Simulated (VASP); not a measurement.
# GaPt3 (Pm-3m) in VASP: a series of runs

One crystal, GaPt3, is run at these levels: rSCAN, LDA, PBEsol+D3; tasks: density of states, electric field gradients, phonons.

All numbers are computed with VASP 6.6.1; they aren't measurements. Logs are shortened: lines on timing, memory, paths and dates and some standing lists are left out, and cuts for length are marked.

## (1) Starting point

It takes space group Pm-3m (No. 221, cubic). Conventional cell: a = 3.910 Å, b = 3.910 Å, c = 3.910 Å, α = 90.00°, β = 90.00°, γ = 90.00°. Pt (site symmetry 4/mmm) has 8 Pt at 2.76 Å and 4 Ga at 2.76 Å as nearest neighbours. Ga (site symmetry m-3m) has 12 Pt at 2.76 Å as nearest neighbours.

The cell comes from a database or a generator and needn't be the stable form of this composition.

## (2) Density of states, rSCAN (volume scaled by 1.25)

File INCAR:

```
SYSTEM = GaPt3
PREC     = Accurate       ! precision mode
ENCUT    = 520            ! plane-wave cutoff, eV
EDIFF    = 1E-6           ! SCF threshold, eV
ISMEAR   = -5             ! smearing method
SIGMA    = 0.1            ! smearing width, eV
LREAL    = .FALSE.        ! projectors in reciprocal space
LASPH    = .TRUE.         ! aspherical terms in the spheres
NELM     = 80             ! most SCF steps
ALGO     = Normal         ! electronic algorithm
ISIF     = 2              ! what is computed and relaxed
LWAVE    = .FALSE.        ! write WAVECAR
LCHARG   = .FALSE.        ! write CHGCAR
LMAXMIX  = 4              ! l up to which the mixer works
METAGGA  = RSCAN          ! meta-GGA
LMIXTAU  = .TRUE.       
LORBIT   = 10             ! projections on sites
NBANDS   = 30             ! bands
NEDOS    = 1001           ! points of the DOS
```

File KPOINTS:

```
regular mesh
0
G
  7 7 7
  0 0 0
```

File POSCAR:

```
GaPt3
1.0
    4.2117879461      0.0000000000      0.0000000000
    0.0000000000      4.2117879461      0.0000000000
    0.0000000000      0.0000000000      4.2117879461
Pt Ga
3 1
Cartesian
    2.1058939730      0.0000000000      2.1058939730
    2.1058939730      2.1058939730      0.0000000000
    0.0000000000      2.1058939730      2.1058939730
    0.0000000000      0.0000000000      0.0000000000
```

Potentials or basis: VASP PAW PBE potentials, release 64 (Pt, Ga_d).

On the command line:

```
cat potpaw_PBE.64/Pt/POTCAR potpaw_PBE.64/Ga_d/POTCAR > POTCAR
mpirun -np 1 vasp_std > vasp.out
```

OUTCAR:

```text
SYSTEM = GaPt3
   PREC = Accurate
   ENCUT = 520
   EDIFF = 1E-6
   ISMEAR = -5
   LREAL = .FALSE.
   LASPH = .TRUE.
   NELM = 80
   ISIF = 2
   METAGGA = RSCAN
   LORBIT = 10

 ion  position               nearest neighbor table
   1  0.500  0.000  0.500-   2 2.98   3 2.98   4 2.98   4 2.98   3 2.98   4 2.98   2 2.98   2 2.98
                             3 2.98   2 2.98   3 2.98   4 2.98
   2  0.500  0.500  0.000-   1 2.98   3 2.98   4 2.98   4 2.98   3 2.98   4 2.98   1 2.98   1 2.98
                             3 2.98   1 2.98   4 2.98   3 2.98
   3  0.000  0.500  0.500-   1 2.98   2 2.98   4 2.98   4 2.98   1 2.98   4 2.98   2 2.98   1 2.98
                             2 2.98   2 2.98   4 2.98   1 2.98
   4  0.000  0.000  0.000-   1 2.98   2 2.98   3 2.98   1 2.98   3 2.98   2 2.98   3 2.98   1 2.98
                             2 2.98   3 2.98   1 2.98   2 2.98

  LATTYP: Found a simple cubic cell.
 ALAT       =     4.2117879461

  Lattice vectors:

 A1 = (   4.2117879461,   0.0000000000,   0.0000000000)
 A2 = (   0.0000000000,   4.2117879461,   0.0000000000)
 A3 = (   0.0000000000,   0.0000000000,   4.2117879461)

Analysis of symmetry for initial positions (statically):
=====================================================================
 Subroutine PRICEL returns:
 Original cell was already a primitive cell.

 Routine SETGRP: Setting up the symmetry group for a
 simple cubic supercell.

 Subroutine GETGRP returns: Found 48 space group operations
 (whereof 48 operations were pure point group operations)
 out of a pool of 48 trial point group operations.

The static configuration has the point symmetry O_h .

Analysis of symmetry for dynamics (positions and initial velocities):
=====================================================================
 Subroutine PRICEL returns:
 Original cell was already a primitive cell.

 Routine SETGRP: Setting up the symmetry group for a
 simple cubic supercell.

 Subroutine GETGRP returns: Found 48 space group operations
 (whereof 48 operations were pure point group operations)
 out of a pool of 48 trial point group operations.

The dynamic configuration has the point symmetry O_h .

 Subroutine INISYM returns: Found 48 space group operations
 (whereof 48 operations are pure point group operations),
 and found     1 'primitive' translations

----------------------------------------------------------------------------------------

                                     Primitive cell
[... 102 lines left out ...]
   PSTRESS=    0.0 pullay stress
   NELECT =      43.0000    total number of electrons
   NUPDOWN=      -1.0000    fix difference up-down
   EMIN   =  10.00;   EMAX   =-10.00  energy-range for DOS
   EFERMI =   0.00;   METHOD = LEGACY
   ISMEAR =    -5;   SIGMA  =   0.10  broadening in eV -4-tet -1-fermi 0-gaus
   EFERMI_NEDOS =   21; number of points for ismear=-14 and -15
   IALGO  =     38    algorithm
   IMIX   =      4    mixing-type and parameters
     AMIX     =   0.40;   BMIX     =  1.00
     AMIX_MAG =   1.60;   BMIX_MAG =  1.00
  volume/ion in A,a.u.               =      18.68       126.05
  Fermi-wavevector in a.u.,A,eV,Ry     =   1.361751  2.573337 25.230192  1.854367
  Thomas-Fermi vector in A             =   2.488300
   LORBIT       =     10    0 simple, 1 ext, 2 COOP (PROOUT), +10 PAW based schemes
   METAGGA = RSCAN    functional components
   LHFCALC =     F    Hartree Fock is set to
   AEXX    =    0.0000 exact exchange contribution
   IVDW    =     0    specifies the selected vdW correction
   LEPSILON=     F    determine dielectric tensor
   LRPA    =     F    only Hartree local field effects (RPA)
 non-spin polarized calculation
 Fermi weights with tetrahedron method with Bloechl corrections
  energy-cutoff  :      520.00
  volume of cell :       74.71
 maximum number of plane-waves:      2030
 NGX is ok and might be reduce to    32
   NGX = 15   NGY = 15   NGZ = 15

 number of electron      42.9999999 magnetization

 Free energy of the ion-electron system (eV)
  ---------------------------------------------------
  ext. energy  EPLUGINS =         0.00000000
  ---------------------------------------------------
  free energy    TOTEN  =      -294.85183457 eV

  energy without entropy =     -294.85183457  energy(sigma->0) =     -294.85183457

 E-fermi :   6.6176     XC(G=0): -12.9433

 val. band max:        6.6780394389   @ k =   0.1429   0.1429   0.0000
 cond. band min:       6.6276219499   @ k =   0.2857   0.2857   0.1429
 fundamental gap:     -0.0504174891
 Fermi energy:         6.6175647272

 k-point     1 :       0.0000    0.0000    0.0000
  band No.  band energies     occupation
      1      -8.4152      2.00000
      2      -8.4152      2.00000
      3      -8.4096      2.00000
      4      -8.4096      2.00000
      5      -8.4096      2.00000
      6      -2.4302      2.00000
[... 649 lines left out ...]
     29      19.7176      0.00000
     30      19.8336      0.00000

------------------------ aborting loop because EDIFF is reached ----------------------------------------

  FORCE on cell =-STRESS in cart. coord.  units (eV):
  Direction    XX          YY          ZZ          XY          YZ          ZX
  --------------------------------------------------------------------------------------
  -------------------------------------------------------------------------------------
  Total      -13.4225804    -13.4225804    -13.4225804      0.0000000     -0.0000000      0.0000000
  in kB     -287.8373205   -287.8373205   -287.8373205      0.0000000     -0.0000000      0.0000000
  external PRESSURE =    -287.8373205 kB  Pullay stress =       0.0000000 kB

 VOLUME and BASIS-vectors are now :
 -----------------------------------------------------------------------------
  energy-cutoff  :      520.00
  volume of cell :       74.71
      direct lattice vectors                 reciprocal lattice vectors
     4.211787946  0.000000000  0.000000000     0.237428857  0.000000000  0.000000000
     0.000000000  4.211787946  0.000000000     0.000000000  0.237428857  0.000000000
     0.000000000  0.000000000  4.211787946     0.000000000  0.000000000  0.237428857

 POSITION                                       TOTAL-FORCE (eV/Angst)
 -----------------------------------------------------------------------------------
      2.10589      0.00000      2.10589         0.000000      0.000000      0.000000
      2.10589      2.10589      0.00000         0.000000      0.000000      0.000000
      0.00000      2.10589      2.10589         0.000000      0.000000      0.000000
      0.00000      0.00000      0.00000         0.000000      0.000000      0.000000
 -----------------------------------------------------------------------------------
    total drift:                                0.000000      0.000000      0.000000

  FREE ENERGIE OF THE ION-ELECTRON SYSTEM (eV)
  ---------------------------------------------------
  free  energy   TOTEN  =      -294.8518345689 eV

  energy  without entropy=     -294.8518345689  energy(sigma->0) =     -294.85183457

 total charge

# of ion       s       p       d       tot
------------------------------------------
    1        0.544   0.370   8.018   8.931
    2        0.544   0.370   8.018   8.931
    3        0.544   0.370   8.018   8.931
    4        0.841   0.479   9.989  11.310
--------------------------------------------------
tot          2.472   1.589  34.042  38.103
```

OSZICAR:

```text
N       E                     dE             d eps       ncg     rms          rms(c)
DAV:   1     0.680875762114E+02    0.68088E+02   -0.20880E+04  1330   0.195E+03
DAV:   2    -0.272564737451E+03   -0.34065E+03   -0.32001E+03  1322   0.513E+02
DAV:   3    -0.306164060151E+03   -0.33599E+02   -0.32353E+02  1352   0.113E+02
[... 11 lines left out ...]
DAV:  15    -0.294851831696E+03   -0.14496E-04   -0.57618E-06  1402   0.137E-02    0.529E-03
DAV:  16    -0.294851833637E+03   -0.19404E-05   -0.19367E-06  1012   0.904E-03    0.185E-03
DAV:  17    -0.294851835580E+03   -0.19434E-05   -0.87676E-07   750   0.721E-03    0.238E-04
DAV:  18    -0.294851834407E+03    0.11729E-05   -0.11727E-07   678   0.247E-03    0.338E-04
DAV:  19    -0.294851834569E+03   -0.16182E-06   -0.12969E-08   642   0.783E-04
   1 F= -.29485183E+03 E0= -.29485183E+03  d E =0.000000E+00
```

It took 3.4 min on 1 thread of AMD EPYC 7R43 (Zen 3), shared host; peak memory 0.17 GiB.

Results:

```
Free energy                                           : -294.8518 eV
Pressure                                              : -28.8 GPa
Band gap on the k mesh                                : none (metal or under the smearing width)
Valence electrons inside the program's atomic spheres : Pt 8.93; Ga 11.31
```

Levels at points of the mesh, in eV from the Fermi level:
| k point | band 17 | band 18 | band 19 | band 20 | band 21 | band 22 | band 23 | band 24 | band 25 | band 26 |
| --- | --- | --- | --- | --- | --- | --- | --- | --- | --- | --- |
| (0.00, 0.00, 0.00) | -0.71 | 0.06 | 0.44 | 0.44 | 0.44 | 0.82 | 0.82 | 0.82 | 2.89 | 6.20 |

States per cell in windows of 1 eV (zero at the Fermi level; states under -8 eV left out):
| from (eV) | total | Pt1_d | Pt2_d | Pt3_d | Ga4_p | Ga4_s | Pt1_s |
| --- | --- | --- | --- | --- | --- | --- | --- |
| -8.0 | 0.77 | 0.01 | 0.01 | 0.01 | 0.01 | 0.21 | 0.06 |
| -7.0 | 0.95 | 0.05 | 0.05 | 0.05 | 0.00 | 0.31 | 0.03 |
| -6.0 | 1.53 | 0.18 | 0.18 | 0.18 | 0.05 | 0.07 | 0.12 |
| -5.0 | 2.78 | 0.50 | 0.50 | 0.50 | 0.09 | 0.02 | 0.14 |
| -4.0 | 6.83 | 1.73 | 1.73 | 1.73 | 0.14 | 0.01 | 0.06 |
| -3.0 | 6.43 | 1.70 | 1.70 | 1.70 | 0.12 | 0.01 | 0.03 |
| -2.0 | 8.53 | 2.48 | 2.48 | 2.48 | 0.04 | 0.01 | 0.04 |
| -1.0 | 5.08 | 1.39 | 1.39 | 1.39 | 0.03 | 0.14 | 0.03 |
| 0.0 | 1.12 | 0.33 | 0.33 | 0.33 | 0.02 | 0.01 | 0.00 |
| 1.0 | 2.17 | 0.37 | 0.37 | 0.37 | 0.16 | 0.13 | 0.08 |
| 2.0 | 1.44 | 0.16 | 0.16 | 0.16 | 0.13 | 0.13 | 0.07 |
| 3.0 | 1.20 | 0.10 | 0.10 | 0.10 | 0.13 | 0.10 | 0.05 |
| 4.0 | 1.54 | 0.10 | 0.10 | 0.10 | 0.16 | 0.10 | 0.09 |
| 5.0 | 1.39 | 0.09 | 0.09 | 0.09 | 0.18 | 0.03 | 0.11 |
| 6.0 | 1.39 | 0.08 | 0.08 | 0.08 | 0.23 | 0.02 | 0.11 |
| 7.0 | 1.66 | 0.09 | 0.09 | 0.09 | 0.31 | 0.03 | 0.09 |

Caveat: the PAW data sets were made with another functional, which shifts forces and pressure a little; tetrahedron occupations give inexact forces and stress in metals. Spin-orbit coupling is left out, which matters for the levels of Pt.

(Part 1 of 2 ends here.)
